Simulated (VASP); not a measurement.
# LiPb (R-3m) in VASP: further runs

Runs on LiPb. Level: r2SCAN+D3(BJ). Tasks: single point.

All numbers are computed with VASP 6.6.1; they aren't measurements. Logs are shortened: lines on timing, memory, paths and dates and some standing lists are left out, and cuts for length are marked.

### Step 1. The cell of the first run

The structure is trigonal, space group R-3m (No. 166). The conventional cell has a = 4.815 Å, b = 4.815 Å, c = 5.974 Å, α = 90.00°, β = 90.00°, γ = 120.00°. Li (site symmetry -3m) has 8 Pb at 2.95 to 2.99 Å and 6 Li at 3.42 Å within 3.9 Å. Within 3.9 Å of Pb (site symmetry -3m) lie 8 Li at 2.95 to 2.99 Å and 6 Pb at 3.42 Å.

### Step 2. Single point, r2SCAN+D3(BJ)

Contents of POSCAR:

```
LiPb
1.0
    2.4074477805      1.3899407243      1.9914830925
   -2.4074477805      1.3899407243      1.9914830925
    0.0000000000     -2.7798814487      1.9914830925
Li Pb
1 1
Direct
    0.5000000000      0.5000000000      0.5000000000
    0.0000000000      0.0000000000      0.0000000000
```

Contents of INCAR.step1:

```
PREC = Accurate
ENCUT = 520
ISMEAR = 1
SIGMA = 0.15
LREAL = F
LASPH = T
NELM = 100
NBANDS = 16
GGA = PE
ALGO = Normal
EDIFF = 1E-4
LWAVE = T
LCHARG = F
```

Contents of INCAR.step2:

```
PREC = Accurate
ENCUT = 520
EDIFF = 1E-7
ISMEAR = 1
SIGMA = 0.15
LREAL = F
LASPH = T
NELM = 100
ALGO = Normal
ISIF = 2
LWAVE = F
LCHARG = F
METAGGA = R2SCAN
LMIXTAU = T
IVDW = 12
VDW_S6 = 1.0
VDW_S8 = 0.78981345
VDW_A1 = 0.49484001
VDW_A2 = 5.73083694
NBANDS = 16
ISTART = 1
```

Contents of KPOINTS:

```
Automatic mesh
0
Gamma
  8 8 8
```

Potentials or basis: VASP PAW PBE potentials, release 64 (Li_sv, Pb_d).

Run with:

```
$ cat potpaw_PBE.64/Li_sv/POTCAR potpaw_PBE.64/Pb_d/POTCAR > POTCAR
$ cp INCAR.step1 INCAR
$ mpirun -np 1 vasp_std > vasp.out
$ cp INCAR.step2 INCAR
$ mpirun -np 1 vasp_std > vasp.out
```

OUTCAR:

```text
PREC = Accurate
   ENCUT = 520
   EDIFF = 1E-7
   ISMEAR = 1
   LREAL = F
   LASPH = T
   NELM = 100
   ISIF = 2
   METAGGA = R2SCAN
   IVDW = 12
   ISTART = 1
 IVDW          = 12

 ion  position               nearest neighbor table
   1  0.500  0.500  0.500-   2 2.95   2 2.95   2 2.95   2 2.95   2 2.95   2 2.95   2 2.99   2 2.99

   2  0.000  0.000  0.000-   1 2.95   1 2.95   1 2.95   1 2.95   1 2.95   1 2.95   1 2.99   1 2.99

  LATTYP: Found a trigonal (rhomboedric) cell.
 ALAT       =     3.4196119336
 COS(alpha) =     0.0087341113

  Lattice vectors:

 A1 = (   2.4074477805,   1.3899407243,   1.9914830925)
 A2 = (  -2.4074477805,   1.3899407243,   1.9914830925)
 A3 = (   0.0000000000,  -2.7798814487,   1.9914830925)

Analysis of symmetry for initial positions (statically):
=====================================================================
 Subroutine PRICEL returns:
 Original cell was already a primitive cell.

 Routine SETGRP: Setting up the symmetry group for a
 trigonal (rhombohedral) supercell.

 Subroutine GETGRP returns: Found 12 space group operations
 (whereof 12 operations were pure point group operations)
 out of a pool of 12 trial point group operations.

The static configuration has the point symmetry D_3d.

Analysis of symmetry for dynamics (positions and initial velocities):
=====================================================================
 Subroutine PRICEL returns:
 Original cell was already a primitive cell.

 Routine SETGRP: Setting up the symmetry group for a
 trigonal (rhombohedral) supercell.

 Subroutine GETGRP returns: Found 12 space group operations
 (whereof 12 operations were pure point group operations)
 out of a pool of 12 trial point group operations.

The dynamic configuration has the point symmetry D_3d.

 Subroutine INISYM returns: Found 12 space group operations
 (whereof 12 operations are pure point group operations),
 and found     1 'primitive' translations

----------------------------------------------------------------------------------------

                                     Primitive cell

  volume of cell :      39.9835

  direct lattice vectors                    reciprocal lattice vectors
     2.407447781  1.389940724  1.991483092     0.207688825  0.119909190  0.167379444
    -2.407447781  1.389940724  1.991483092    -0.207688825  0.119909190  0.167379444
     0.000000000 -2.779881449  1.991483092     0.000000000 -0.239818380  0.167379444

  length of vectors
     3.419611811  3.419611811  3.419611934     0.292452971  0.292452971  0.292452960

  position of ions in fractional coordinates (direct lattice)
     0.500000000  0.500000000  0.500000000
     0.000000000  0.000000000  0.000000000

  ion indices of the primitive-cell ions
   primitive index   ion index
                 1           1
                 2           2

----------------------------------------------------------------------------------------

 KPOINTS: Automatic mesh

Automatic generation of k-mesh.
 Grid dimensions read from file:
 generate k-points for:    8    8    8

 Generating k-lattice:

  Cartesian coordinates                     Fractional coordinates (reciprocal lattice)
     0.025961103  0.014988649  0.020922431     0.125000000 -0.000000000  0.000000000
    -0.025961103  0.014988649  0.020922431    -0.000000000  0.125000000  0.000000000
     0.000000000 -0.029977298  0.020922431     0.000000000  0.000000000  0.125000000

  Length of vectors
     0.036556621  0.036556621  0.036556620

  Shift w.r.t. Gamma in fractional coordinates (k-lattice)
     0.000000000  0.000000000  0.000000000

 Subroutine IBZKPT returns following result:
 ===========================================

 Found     65 irreducible k-points:

 Following reciprocal coordinates:
            Coordinates               Weight
  0.000000  0.000000  0.000000      1.000000
  0.125000 -0.000000 -0.000000      6.000000
  0.250000 -0.000000 -0.000000      6.000000
  0.375000 -0.000000 -0.000000      6.000000
  0.500000 -0.000000 -0.000000      3.000000
  0.125000  0.125000 -0.000000      6.000000
[... 16 lines left out ...]
  0.250000  0.125000  0.125000      6.000000
  0.375000  0.125000  0.125000      6.000000
 [... further k-points ...]
   k-points           NKPTS =     65   k-points in BZ     NKDIM =     65   number of bands    NBANDS=     16
   number of dos      NEDOS =    301   number of ions     NIONS =      2
   total plane-waves  NPLWV =  21952
   dimension x,y,z NGX =    28 NGY =   28 NGZ =   28
   dimension x,y,z NGXF=    56 NGYF=   56 NGZF=   56
   ions per type =               1   1
   NGX,Y,Z   is equivalent  to a cutoff of  13.61, 13.61, 13.61 a.u.
   NGXF,Y,Z  is equivalent  to a cutoff of  27.22, 27.22, 27.22 a.u.
 SYSTEM =  unknown system
   PREC   = accura    normal or accurate (medium, high low for compatibility)
   ISTART =      1    job   : 0-new  1-cont  2-samecut
   ICHARG =      0    charge: 1-file 2-atom 10-const
   ISPIN  =      1    spin polarized calculation?
   LNONCOLLINEAR =      F non collinear calculations
   LSORBIT =      F    spin-orbit coupling
   LASPH  =      T    aspherical Exc in radial PAW
   ENCUT  =  520.0 eV  38.22 Ry    6.18 a.u.   6.36  6.36  6.36*2*pi/ulx,y,z
   NELM   =    100;   NELMIN=  2; NELMDL=  0     # of ELM steps
   EDIFF  = 0.1E-06   stopping-criterion for ELM
   LREAL  =      F    real-space projection
   EDIFFG = 0.1E-05   stopping-criterion for IOM
   NSW    =      0    number of steps for IOM
   IBRION =     -1    ionic relax: 0-MD 1-quasi-New 2-CG
   NFREE  =      0    steps in history (QN), initial steepest desc. (CG)
   ISIF   =      2    stress and relaxation
   ISYM   =      2    0-nonsym 1-usesym 2-fastsym
   POTIM  = 0.5000    time-step for ionic-motion
   TEBEG  =    0.0;   TEEND  =   0.0 temperature during run
   PSTRESS=    0.0 pullay stress
   NELECT =      17.0000    total number of electrons
   NUPDOWN=      -1.0000    fix difference up-down
   EMIN   =  10.00;   EMAX   =-10.00  energy-range for DOS
   EFERMI =   0.00;   METHOD = LEGACY
   ISMEAR =     1;   SIGMA  =   0.15  broadening in eV -4-tet -1-fermi 0-gaus
   EFERMI_NEDOS =   21; number of points for ismear=-14 and -15
   IALGO  =     38    algorithm
   IMIX   =      4    mixing-type and parameters
     AMIX     =   0.40;   BMIX     =  1.00
     AMIX_MAG =   1.60;   BMIX_MAG =  1.00
  volume/ion in A,a.u.               =      19.99       134.91
  Fermi-wavevector in a.u.,A,eV,Ry     =   1.231017  2.326285 20.618315  1.515403
  Thomas-Fermi vector in A             =   2.365843
   LORBIT       =      0    0 simple, 1 ext, 2 COOP (PROOUT), +10 PAW based schemes
   METAGGA = R2SCAN    functional components
   LHFCALC =     F    Hartree Fock is set to
   AEXX    =    0.0000 exact exchange contribution
   IVDW    =    12    specifies the selected vdW correction
   LEPSILON=     F    determine dielectric tensor
   LRPA    =     F    only Hartree local field effects (RPA)
 non-spin polarized calculation
 Methfessel and Paxton  Order N= 1 SIGMA  =   0.15
  energy-cutoff  :      520.00
  volume of cell :       39.98
 maximum number of plane-waves:      1088
 NGX is ok and might be reduce to    28
   NGX = 13   NGY = 13   NGZ = 13

 number of electron      16.9999992 magnetization

 Free energy of the ion-electron system (eV)
  ---------------------------------------------------
  ext. energy  EPLUGINS =         0.00000000
  ---------------------------------------------------
  free energy    TOTEN  =       -59.24658777 eV

  energy without entropy =      -59.24485677  energy(sigma->0) =      -59.24601077

 E-fermi :   6.4914     XC(G=0): -10.6768

 val. band max:        6.4763129448   @ k =  -0.2500  -0.3750   0.1250
 cond. band min:       6.5106797888   @ k =   0.3750   0.2500   0.1250
 fundamental gap:      0.0343668440
 Fermi energy:         6.4914489600

 k-point     1 :       0.0000    0.0000    0.0000
  band No.  band energies     occupation
      1     -42.0005      2.00000
      2     -11.1526      2.00000
      3     -11.1526      2.00000
      4     -10.7848      2.00000
      5     -10.7848      2.00000
      6     -10.7825      2.00000
[... 8 lines left out ...]
     15      21.6796      0.00000
     16      21.6796      0.00000

 k-point     2 :       0.1250   -0.0000   -0.0000
  band No.  band energies     occupation
      1     -42.0003      2.00000
      2     -11.1491      2.00000
      3     -11.1067      2.00000
      4     -10.8024      2.00000
      5     -10.8008      2.00000
      6     -10.7825      2.00000
[... 8 lines left out ...]
     15      20.3657      0.00000
     16      20.9181      0.00000

 k-point     3 :       0.2500   -0.0000   -0.0000
  band No.  band energies     occupation
      1     -41.9997      2.00000
      2     -11.1407      2.00000
      3     -10.9976      2.00000
      4     -10.8445      2.00000
      5     -10.8425      2.00000
      6     -10.7788      2.00000
[... 8 lines left out ...]
     15      18.4103      0.00000
     16      19.5737      0.00000

 k-point     4 :       0.3750   -0.0000   -0.0000
  band No.  band energies     occupation
      1     -41.9990      2.00000
      2     -11.1323      2.00000
      3     -10.8919      2.00000
      4     -10.8860      2.00000
      5     -10.8828      2.00000
      6     -10.7751      2.00000
[... 8 lines left out ...]
     15      17.8284      0.00000
     16      18.0549      0.00000
[... 324 lines left out ...]
 k-point    22 :       0.1250    0.1250    0.1250
  band No.  band energies     occupation
      1     -41.9998      2.00000
      2     -11.0773      2.00000
      3     -11.0773      2.00000
      4     -10.8185      2.00000
      5     -10.8183      2.00000
      6     -10.8183      2.00000
[... 8 lines left out ...]
     15      18.2924      0.00000
     16      18.8226      0.00000

 k-point    23 :       0.2500    0.1250    0.1250
  band No.  band energies     occupation
      1     -41.9991      2.00000
      2     -11.0694      2.00000
      3     -10.9637      2.00000
      4     -10.8626      2.00000
      5     -10.8616      2.00000
      6     -10.8140      2.00000
[... 8 lines left out ...]
     15      18.5096      0.00000
     16      19.4207      0.00000

 k-point    24 :       0.3750    0.1250    0.1250
  band No.  band energies     occupation
      1     -41.9984      2.00000
      2     -11.0614      2.00000
      3     -10.9063      2.00000
      4     -10.9049      2.00000
      5     -10.8517      2.00000
      6     -10.8096      2.00000
[... 8 lines left out ...]
     15      18.4383      0.00000
     16      20.5313      0.00000

 [... further k-points ...]

------------------------ aborting loop because EDIFF is reached ----------------------------------------

 Edisp (eV)   -0.33665

 E8    (eV) :    -0.1293

  FORCE on cell =-STRESS in cart. coord.  units (eV):
  Direction    XX          YY          ZZ          XY          YZ          ZX
  --------------------------------------------------------------------------------------
  -------------------------------------------------------------------------------------
  Total       0.77800     0.77800     0.71045     0.00000    -0.00000     0.00000
  in kB      31.17515    31.17516    28.46836     0.00000    -0.00000     0.00000
  external pressure =       30.27 kB  Pullay stress =        0.00 kB

 VOLUME and BASIS-vectors are now :
 -----------------------------------------------------------------------------
  energy-cutoff  :      520.00
  volume of cell :       39.98
      direct lattice vectors                 reciprocal lattice vectors
     2.407447781  1.389940724  1.991483092     0.207688825  0.119909190  0.167379444
    -2.407447781  1.389940724  1.991483092    -0.207688825  0.119909190  0.167379444
     0.000000000 -2.779881449  1.991483092     0.000000000 -0.239818380  0.167379444

 POSITION                                       TOTAL-FORCE (eV/Angst)
 -----------------------------------------------------------------------------------
      0.00000     -0.00000      2.98722         0.000000     -0.000000      0.000000
      0.00000      0.00000      0.00000        -0.000000      0.000000     -0.000000
 -----------------------------------------------------------------------------------
    total drift:                               -0.000000     -0.000000      0.000000

  FREE ENERGIE OF THE ION-ELECTRON SYSTEM (eV)
  ---------------------------------------------------
  free  energy   TOTEN  =       -59.5832388711 eV

  energy  without entropy=      -59.5815078663  energy(sigma->0) =      -59.58266187
```

Wall time 1.9 min (1 thread of AMD EPYC 9R45 (Zen 5), shared host); peak memory 0.17 GiB.

What came out:

```
Free energy                : -59.5832 eV
Dispersion energy per atom : -0.168 eV
```

Levels at points of the mesh, in eV from the Fermi level:
```tsv
k point	band 6	band 7	band 8	band 9	band 10	band 11	band 12	band 13
(0.00, 0.00, 0.00)	-17.27	-11.65	2.53	2.53	2.64	7.09	7.09	7.40
(0.50, 0.00, 0.00)	-17.27	-9.75	-4.64	5.25	5.31	7.38	8.40	8.47
(0.50, 0.50, 0.00)	-17.10	-7.57	-3.38	-3.31	2.84	7.64	9.66	10.17
(0.50, 0.50, 0.50)	-17.09	-5.49	-0.95	-0.83	-0.83	2.78	2.90	2.90
```

Caveat: the cutoff is under 1.25 times the usual one of these potentials, so pressure, stress and relaxed cells hold a basis-set (Pulay) error; three body term missing; the PAW data sets were made with another functional, which shifts forces and pressure a little; spin-orbit coupling is left out, which moves the levels of the heavy elements; pairwise dispersion overbinds metals, which lowers pressure and volume.

### Step 3. Single point, r2SCAN+D3(BJ)

This run uses another cell than the first one, of 20.55 Å³/atom, 1.028 times its volume.

Contents of POSCAR:

```
LiPb
1.0
    2.4295356912      1.4026931864      2.0097546002
   -2.4295356912      1.4026931864      2.0097546002
    0.0000000000     -2.8053863729      2.0097546002
Li Pb
1 1
Direct
    0.5000000000      0.5000000000      0.5000000000
    0.0000000000      0.0000000000      0.0000000000
```

Contents of INCAR.step1:

```
PREC = Accurate
ENCUT = 520
ISMEAR = 1
SIGMA = 0.15
LREAL = False
LASPH = True
NELM = 100
NBANDS = 16
GGA = PE
ALGO = Normal
EDIFF = 1E-4
LWAVE = True
LCHARG = False
```

Contents of INCAR.step2:

```
PREC = Accurate
ENCUT = 520
EDIFF = 1E-6
ISMEAR = 1
SIGMA = 0.15
LREAL = False
LASPH = True
NELM = 100
ALGO = Normal
ISIF = 2
LWAVE = False
LCHARG = False
METAGGA = R2SCAN
LMIXTAU = True
IVDW = 12
VDW_S6 = 1.0
VDW_S8 = 0.78981345
VDW_A1 = 0.49484001
VDW_A2 = 5.73083694
NBANDS = 16
ISTART = 1
```

KPOINTS is that of step 2.

Potentials or basis: VASP PAW PBE potentials, release 64 (Li_sv, Pb_d).

Run with:

```
$ cat potpaw_PBE.64/Li_sv/POTCAR potpaw_PBE.64/Pb_d/POTCAR > POTCAR
$ cp INCAR.step1 INCAR
$ mpirun -np 1 vasp_std > vasp.out
$ cp INCAR.step2 INCAR
$ mpirun -np 1 vasp_std > vasp.out
```

It took 1.7 min on 1 thread of AMD EPYC 9R45 (Zen 5), shared host; peak memory 0.17 GiB.

It converged, with:

```yaml
Free_energy: -59.6007 eV
Dispersion_energy_per_atom: -0.164 eV
```

Levels at points of the mesh, in eV from the Fermi level:
| k point | band 5 | band 6 | band 7 | band 8 | band 9 | band 10 | band 11 | band 12 | band 13 | band 14 |
| --- | --- | --- | --- | --- | --- | --- | --- | --- | --- | --- |
| (0.00, 0.00, 0.00) | -17.24 | -17.24 | -11.47 | 2.51 | 2.51 | 2.62 | 7.03 | 7.03 | 7.12 | 14.62 |
| (0.50, 0.00, 0.00) | -17.29 | -17.23 | -9.65 | -4.50 | 5.14 | 5.20 | 7.20 | 8.31 | 8.38 | 8.90 |
| (0.50, 0.50, 0.00) | -17.33 | -17.08 | -7.55 | -3.26 | -3.19 | 2.81 | 7.42 | 9.59 | 10.08 | 10.10 |
| (0.50, 0.50, 0.50) | -17.07 | -17.07 | -5.58 | -0.89 | -0.78 | -0.78 | 2.80 | 2.91 | 2.91 | 7.54 |

Caveat: the cutoff is under 1.25 times the usual one of these potentials, so pressure, stress and relaxed cells hold a basis-set (Pulay) error; three body term missing; the PAW data sets were made with another functional, which shifts forces and pressure a little; spin-orbit coupling is left out, which moves the levels of the heavy elements; pairwise dispersion overbinds metals, which lowers pressure and volume.
